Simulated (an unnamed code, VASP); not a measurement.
# Mg2Ge: VASP beside the unnamed code

Aim: how closely do two programs agree when they are given the same cell, functional and k mesh? The cell is taken from a series of runs on this material, whose earlier steps may have relaxed, scaled, displaced or heated it; both programs get it as it stands.

Program: the unnamed code. Level of theory: plane waves, with VASP 6.6.1 beside it; PBEsol. Results are calculated unless marked as measured.

### 1. Starting point

Symmetry: Immm, No. 71, orthorhombic system. The conventional cell has a = 4.484 Å, b = 4.590 Å, c = 6.345 Å, α = 90.00°, β = 90.00°, γ = 90.00°. Nearest to Mg lie 4 Ge at 2.75 to 2.79 Å. Nearest to Ge lie 8 Mg at 2.75 to 2.79 Å. Farther neighbours are not listed.

Structure file:

```xyz
3
Lattice="0.0375 3.2081 3.1724 3.2081 0.0375 3.1724 3.2456 3.2456 0.0000" Properties=species:S:1:pos:R:3 pbc="T T T"
Mg    1.6228    1.6228    1.5805
Mg    4.8684    4.8684    4.7642
Ge    0.0000    0.0000    0.0000
```

### 2. VASP: zone-centre phonons, PBEsol

Second derivatives magnify differences that forces hide, and they need a tight electronic threshold.

Lines of VASP's logs that name or quote its potential files are left out.

Input file INCAR:

```
SYSTEM = Mg2Ge
PREC = Accurate
ENCUT = 600
EDIFF = 1E-08
NELM = 120
ISMEAR = 0
SIGMA = 0.01
LREAL = .FALSE.
ALGO = Normal
GGA = PS
NBANDS = 15
LORBIT = 11
LWAVE = .FALSE.
LCHARG = .FALSE.
ISIF = 2
IBRION = 8
LASPH = .TRUE.
GGA_COMPAT = .FALSE.
KPAR = 2
```

Input file POSCAR:

```
Mg2Ge
1.0
    0.0375057004      3.2080817069      3.1723664557
    3.2080817069      0.0375057004      3.1723664557
    3.2455874073      3.2455874073      0.0000000000
Mg Ge
2 1
Direct
    0.2491091252      0.2491091252      0.2508908748
    0.7508908748      0.7508908748      0.7491091252
    0.0000000000      0.0000000000      0.0000000000
```

Input file KPOINTS:

```
Automatic mesh
0
Gamma
12 12 12
0 0 0
```

The projector-augmented-wave data sets are Mg and Ge_d (PBE family, release 64).

Started as:

```bash
> mpirun -np 2 vasp_std
```

Numbers of over 12 decimals in the logs are rounded to 6 here.

The log of the run:

```text
[banner, memory and clock lines left out]
running    2 mpi-ranks, on    1 nodes
 distrk:  each k-point on    1 cores,    2 groups
 distr:  one band on    1 cores,    1 groups

 POSCAR found type information on POSCAR MgGe
 POSCAR found :  2 types and       3 ions
|                                                                             |
|               ----> ADVICE to this user running VASP <----                  |
|                                                                             |
|     You enforced a specific xc type in the INCAR file but a different       |
|     [... a line on the potential file left out ...]
|     I HOPE YOU KNOW WHAT YOU ARE DOING!                                     |
|                                                                             |

 LDA part: xc-table for (Slater+PW92), standard interpolation
 POSCAR, INCAR and KPOINTS ok, starting setup
 FFT: planning ... GRIDC
 FFT: planning ... GRID_SOFT
 FFT: planning ... GRID
 WAVECAR not read
 entering main loop
       N       E                     dE             d eps       ncg     rms          rms(c)
DAV:   1     0.881268622927E+02    0.88127E+02   -0.96056E+03  8946   0.217E+03
DAV:   2     0.221278465311E+01   -0.85914E+02   -0.82475E+02  8967   0.463E+02
DAV:   3    -0.942363878927E+01   -0.11636E+02   -0.11576E+02 10808   0.987E+01
DAV:   4    -0.975886255228E+01   -0.33522E+00   -0.33516E+00  9758   0.170E+01
DAV:   5    -0.976615509025E+01   -0.72925E-02   -0.72924E-02 11076   0.280E+00    0.329E+00
DAV:   6    -0.933160765586E+01    0.43455E+00   -0.48470E-01 10598   0.341E+00    0.167E+00
DAV:   7    -0.923993656698E+01    0.91671E-01   -0.26910E-01 10647   0.341E+00    0.512E-01
DAV:   8    -0.923848477827E+01    0.14518E-02   -0.18765E-02 10542   0.209E+00    0.112E-01
DAV:   9    -0.923812398726E+01    0.36079E-03   -0.18480E-03 11074   0.751E-01    0.317E-02
DAV:  10    -0.923810850917E+01    0.15478E-04   -0.84834E-05 10276   0.652E-02    0.823E-03
DAV:  11    -0.923811292764E+01   -0.44185E-05   -0.19175E-05 10249   0.418E-02    0.589E-03
DAV:  12    -0.923811220212E+01    0.72553E-06   -0.34179E-06 10640   0.208E-02    0.151E-03
DAV:  13    -0.923811223742E+01   -0.35304E-07   -0.32864E-07 11186   0.351E-03    0.328E-04
DAV:  14    -0.923811220212E+01    0.35299E-07   -0.74161E-09  6436   0.825E-04    0.214E-04
DAV:  15    -0.923811218742E+01    0.14699E-07   -0.20197E-09  5152   0.313E-04    0.676E-05
DAV:  16    -0.923811218237E+01    0.50482E-08   -0.39275E-10  4697   0.214E-04
   1 F= -.92381122E+01 E0= -.92381106E+01  d E =-.311240E-05
 Linear response reoptimize wavefunctions to high precision
DAV:   1    -0.923811218278E+01   -0.40473E-09   -0.47180E-11  5145   0.771E-05
DAV:   2    -0.923811218280E+01   -0.20918E-10   -0.10374E-11  4634   0.430E-05
 Linear response DOF=           4
 Linear response progress:
  Degree of freedom:   1/  4
       N       E                     dE             d eps       ncg     rms          rms(c)
RMM:   1    -0.261448326998E-02   -0.26145E-02   -0.23090E-03 55034   0.351E-01
RMM:   2    -0.221860375153E-02    0.39588E-03   -0.33604E-04 43627   0.134E-01    0.257E-02
RMM:   3    -0.219997121405E-02    0.18633E-04   -0.54313E-05 44509   0.475E-02    0.153E-02
RMM:   4    -0.219054292136E-02    0.94283E-05   -0.94163E-06 45088   0.254E-02    0.301E-03
RMM:   5    -0.218584307141E-02    0.46998E-05   -0.87909E-07 48641   0.756E-03    0.421E-04
RMM:   6    -0.218528744455E-02    0.55563E-06   -0.10933E-07 49716   0.136E-03    0.215E-04
RMM:   7    -0.218496627394E-02    0.32117E-06   -0.59796E-09 49869   0.357E-04    0.469E-05
RMM:   8    -0.218505576018E-02   -0.89486E-07   -0.31538E-09 47555   0.123E-04    0.158E-05
RMM:   9    -0.218505595322E-02   -0.19303E-09    0.98227E-10 49039   0.387E-05    0.246E-06
 first order change of Fermi-energy  -0.22861E-05
 force on displaced ion       1 direction 1 :  -3.915   0.150  -0.000
 Linear response progress:
  Degree of freedom:   2/  4
       N       E                     dE             d eps       ncg     rms          rms(c)
RMM:   1    -0.259011696380E-02   -0.25901E-02   -0.21941E-03 15407   0.366E-01
RMM:   2    -0.221579369137E-02    0.37432E-03   -0.34389E-04 14348   0.110E-01    0.254E-02
RMM:   3    -0.219829464316E-02    0.17499E-04   -0.78835E-05 14531   0.384E-02    0.151E-02
RMM:   4    -0.218681735006E-02    0.11477E-04   -0.15128E-05 15076   0.242E-02    0.297E-03
RMM:   5    -0.218165219893E-02    0.51652E-05   -0.52447E-07 15057   0.688E-03    0.404E-04
RMM:   6    -0.218115510869E-02    0.49709E-06   -0.83563E-08 15207   0.172E-03    0.202E-04
RMM:   7    -0.218083721763E-02    0.31789E-06   -0.26150E-08 15776   0.519E-04    0.513E-05
RMM:   8    -0.218088789634E-02   -0.50679E-07   -0.17758E-09 14450   0.183E-04    0.225E-05
RMM:   9    -0.218091053364E-02   -0.22637E-07   -0.27869E-10 16024   0.564E-05    0.363E-06
RMM:  10    -0.218091506528E-02   -0.45316E-08    0.10452E-10 15081   0.187E-05    0.152E-06
 first order change of Fermi-energy  -0.52097E+00
 force on displaced ion       1 direction 3 :   0.000   0.000  -4.148
 Linear response progress:
  Degree of freedom:   3/  4
       N       E                     dE             d eps       ncg     rms          rms(c)
RMM:   1    -0.189832610057E+00   -0.18983E+00    0.87905E+00 16779   0.614E+01
RMM:   2    -0.198310456749E+00   -0.84778E-02   -0.11559E-02 26470   0.772E-01    0.772E-02
RMM:   3    -0.198506083669E+00   -0.19563E-03   -0.51847E-04 27140   0.159E-01    0.430E-02
RMM:   4    -0.198845466474E+00   -0.33938E-03   -0.10713E-04 26296   0.733E-02    0.669E-03
RMM:   5    -0.198812206964E+00    0.33260E-04   -0.71075E-06 27629   0.179E-02    0.215E-03
RMM:   6    -0.198792325192E+00    0.19882E-04   -0.64608E-07 27884   0.554E-03    0.994E-04
RMM:   7    -0.198788787786E+00    0.35374E-05   -0.46442E-08 26042   0.164E-03    0.135E-04
RMM:   8    -0.198787129247E+00    0.16585E-05   -0.89302E-09 28011   0.724E-04    0.457E-05
RMM:   9    -0.198787642591E+00   -0.51334E-06    0.10391E-10 28708   0.250E-04    0.165E-05
RMM:  10    -0.198787383669E+00    0.25892E-06   -0.19026E-08 29639   0.999E-05    0.984E-06
RMM:  11    -0.198787488805E+00   -0.10514E-06   -0.38043E-08 28661   0.377E-05    0.232E-06
RMM:  12    -0.198787444054E+00    0.44751E-07   -0.10409E-08 27425   0.164E-05    0.132E-06
RMM:  13    -0.198787461458E+00   -0.17404E-07   -0.14363E-08 24795   0.760E-06    0.763E-07
RMM:  14    -0.198787466604E+00   -0.51458E-08   -0.48266E-09 18473   0.425E-06    0.279E-07
 first order change of Fermi-energy   0.30882E-04
 force on displaced ion       3 direction 1 :  -4.780   0.433  -0.000
 Linear response progress:
  Degree of freedom:   4/  4
       N       E                     dE             d eps       ncg     rms          rms(c)
RMM:   1    -0.189784429175E+00   -0.18978E+00    0.88632E+00  9884   0.616E+01
RMM:   2    -0.198199649361E+00   -0.84152E-02   -0.11467E-02 15410   0.758E-01    0.759E-02
RMM:   3    -0.198395479923E+00   -0.19583E-03   -0.49525E-04 15818   0.157E-01    0.425E-02
RMM:   4    -0.198733910572E+00   -0.33843E-03   -0.10416E-04 15329   0.730E-02    0.651E-03
RMM:   5    -0.198698952395E+00    0.34958E-04   -0.67404E-06 15761   0.174E-02    0.207E-03
RMM:   6    -0.198680765870E+00    0.18187E-04   -0.60558E-07 16293   0.557E-03    0.962E-04
RMM:   7    -0.198677256506E+00    0.35094E-05   -0.42594E-08 15142   0.158E-03    0.144E-04
RMM:   8    -0.198675757137E+00    0.14994E-05   -0.82671E-09 15903   0.678E-04    0.439E-05
RMM:   9    -0.198676170196E+00   -0.41306E-06   -0.30470E-09 16673   0.250E-04    0.239E-05
RMM:  10    -0.198675964136E+00    0.20606E-06   -0.21224E-08 17359   0.101E-04    0.940E-06
RMM:  11    -0.198676062610E+00   -0.98474E-07   -0.38931E-08 17123   0.400E-05    0.203E-06
RMM:  12    -0.198676010509E+00    0.52101E-07   -0.20623E-08 16315   0.170E-05    0.295E-06
RMM:  13    -0.198676036816E+00   -0.26306E-07   -0.20971E-08 14326   0.769E-06    0.380E-07
RMM:  14    -0.198676038312E+00   -0.14960E-08   -0.54020E-09 10433   0.413E-06    0.128E-07
 first order change of Fermi-energy   0.77486E-03
 force on displaced ion       3 direction 3 :   0.000   0.000  -4.788
 Linear response finished
```

From OUTCAR (step 2):

```text
ion  position               nearest neighbor table
   1  0.249  0.249  0.251-   3 2.75   3 2.75   3 2.79   3 2.79   2 3.16   2 3.18   2 3.21   2 3.21
                             2 3.21   2 3.21
   2  0.751  0.751  0.749-   3 2.75   3 2.75   3 2.79   3 2.79   1 3.16   1 3.18   1 3.21   1 3.21
                             1 3.21   1 3.21
   3  0.000  0.000  0.000-   2 2.75   2 2.75   1 2.75   1 2.75   1 2.79   2 2.79   2 2.79   1 2.79

  LATTYP: Found a body centered orthorhombic cell.
 ALAT       =     4.4838715889
 B/A-ratio  =     1.0236586036
 C/A-ratio  =     1.4150121799

 Subroutine GETGRP returns: Found  8 space group operations
 (whereof  8 operations were pure point group operations)

The static configuration has the point symmetry D_2h.

 Found    280 irreducible k-points:

   k-points           NKPTS =    280   k-points in BZ     NKDIM =    280   number of bands    NBANDS=     15

   dimension x,y,z NGX =    36 NGY =   36 NGZ =   40
   dimension x,y,z NGXF=    72 NGYF=   72 NGZF=   80

   ENCUT  =  600.0 eV  44.10 Ry    6.64 a.u.   9.01  9.01  9.17*2*pi/ulx,y,z

   NELECT =      18.0000    total number of electrons

 k-points in reciprocal lattice and weights: Automatic mesh
   0.00000000  0.00000000  0.00000000       0.001
   0.08333333  0.00000000  0.00000000       0.002
   0.16666667  0.00000000  0.00000000       0.002
   0.25000000  0.00000000  0.00000000       0.002
   0.33333333  0.00000000  0.00000000       0.002
   0.41666667  0.00000000  0.00000000       0.002
   0.50000000  0.00000000  0.00000000       0.001
   0.08333333  0.08333333  0.00000000       0.001
   0.16666667  0.08333333  0.00000000       0.002
[...]
0.25000000  0.25000000  0.50000000       0.001
  -0.25000000  0.25000000  0.50000000       0.001

 average (electrostatic) potential at core
       1 -38.1795       2 -38.1795       3 -74.5883

  Total       -0.4281390     -0.4281390     -0.0297500     -0.3998424      0.0000000      0.0000000
  in kB      -10.5063171    -10.5063171     -0.7300497     -9.8119328      0.0000000      0.0000000
  external PRESSURE =      -7.2475613 kB  Pullay stress =       0.0000000 kB

  energy-cutoff  :      600.00
  volume of cell :       65.29
      direct lattice vectors                 reciprocal lattice vectors
     0.037505700  3.208081707  3.172366456    -0.157700052  0.157700052  0.157611047
     3.208081707  0.037505700  3.172366456     0.157700052 -0.157700052  0.157611047
     3.245587407  3.245587407  0.000000000     0.154055318  0.154055318 -0.157611047

 POSITION                                       TOTAL-FORCE (eV/Angst)
 -----------------------------------------------------------------------------------
      1.62279      1.62279      1.58053        -0.000000     -0.000000      0.000899
      4.86838      4.86838      4.76420         0.000000      0.000000     -0.000899
      0.00000      0.00000      0.00000         0.000000      0.000000      0.000000
 -----------------------------------------------------------------------------------
    total drift:                               -0.000000     -0.000000     -0.000000

 Eigenvectors and eigenvalues of the dynamical matrix
 ----------------------------------------------------

   1 f  =    7.710075 THz    48.443831 2PiTHz  257.180424 cm-1    31.886294 meV
             X         Y         Z           dx          dy          dz
      1.622794  1.622794  1.580531    -0.000000    0.000000   -0.707107
      4.868381  4.868381  4.764202     0.000000   -0.000000    0.707107
      0.000000  0.000000  0.000000     0.000000   -0.000000    0.000000

   2 f  =    7.453505 THz    46.831754 2PiTHz  248.622170 cm-1    30.825207 meV
             X         Y         Z           dx          dy          dz
      1.622794  1.622794  1.580531     0.500000   -0.500000   -0.000000
      4.868381  4.868381  4.764202    -0.500000    0.500000    0.000000
      0.000000  0.000000  0.000000    -0.000000    0.000000    0.000000

   3 f  =    7.346199 THz    46.157527 2PiTHz  245.042808 cm-1    30.381422 meV
             X         Y         Z           dx          dy          dz
      1.622794  1.622794  1.580531    -0.500000   -0.500000   -0.000000
      4.868381  4.868381  4.764202     0.500000    0.500000    0.000000
      0.000000  0.000000  0.000000    -0.000000    0.000000    0.000000

   4 f  =    6.613363 THz    41.552984 2PiTHz  220.598041 cm-1    27.350659 meV
             X         Y         Z           dx          dy          dz
      1.622794  1.622794  1.580531    -0.386919    0.386919    0.000000
      4.868381  4.868381  4.764202    -0.386919    0.386919   -0.000000
      0.000000  0.000000  0.000000     0.447869   -0.447869    0.000000

   5 f  =    6.332426 THz    39.787806 2PiTHz  211.226995 cm-1    26.188798 meV
             X         Y         Z           dx          dy          dz
      1.622794  1.622794  1.580531     0.000000   -0.000000   -0.546848
      4.868381  4.868381  4.764202     0.000000   -0.000000   -0.546848
      0.000000  0.000000  0.000000    -0.000000   -0.000000    0.633967

   6 f  =    6.032680 THz    37.904444 2PiTHz  201.228532 cm-1    24.949147 meV
             X         Y         Z           dx          dy          dz
      1.622794  1.622794  1.580531    -0.386641   -0.386641    0.000000
      4.868381  4.868381  4.764202    -0.386641   -0.386641   -0.000000
      0.000000  0.000000  0.000000     0.448349    0.448349    0.000000

   7 f/i=    0.001130 THz     0.007101 2PiTHz    0.037700 cm-1     0.004674 meV
             X         Y         Z           dx          dy          dz
      1.622794  1.622794  1.580531    -0.316691    0.316691    0.000000
      4.868381  4.868381  4.764202    -0.316691    0.316691    0.000000
      0.000000  0.000000  0.000000    -0.547186    0.547186    0.000000

   8 f/i=    0.005863 THz     0.036838 2PiTHz    0.195564 cm-1     0.024247 meV
             X         Y         Z           dx          dy          dz
      1.622794  1.622794  1.580531     0.000000    0.000000    0.448282
      4.868381  4.868381  4.764202     0.000000    0.000000    0.448282
      0.000000  0.000000  0.000000     0.000000    0.000000    0.773360

   9 f/i=    0.006321 THz     0.039717 2PiTHz    0.210852 cm-1     0.026142 meV
             X         Y         Z           dx          dy          dz
      1.622794  1.622794  1.580531    -0.317031   -0.317031    0.000000
      4.868381  4.868381  4.764202    -0.317031   -0.317031    0.000000
      0.000000  0.000000  0.000000    -0.546794   -0.546794    0.000000

 ELASTIC MODULI CONTR FROM IONIC RELAXATION (kBar)
 Direction    XX          YY          ZZ          XY          YZ          ZX
 --------------------------------------------------------------------------------
 XX          -1.1479     -1.1479     -0.0301      3.9619      0.0000     -0.0000
 YY          -1.1479     -1.1479     -0.0301      3.9619      0.0000     -0.0000
 ZZ          -0.0301     -0.0301     -0.0008      0.1040      0.0000     -0.0000
 XY           3.9619      3.9619      0.1040    -13.6744     -0.0000      0.0000
 YZ           0.0000      0.0000      0.0000     -0.0000    -15.6764     10.0748
 ZX          -0.0000     -0.0000     -0.0000      0.0000     10.0748    -14.3237
 --------------------------------------------------------------------------------
```

(Continued in part 2 of 2.)

[Lines on the potential files, build, host, timing and source positions are cut from VASP's logs without a mark.]

[Logs are printed without paths, hosts, clocks, repeated set-up lines and the standing remarks that a program may print on its own settings, such as how far it seeks lower states.]

[Hosts, paths, dates, database ids (printed as entryN), source tags and the programs' standing remarks are cut or masked in the printed files.]

[VASP runs that did not converge can be left out without a line of their own.]
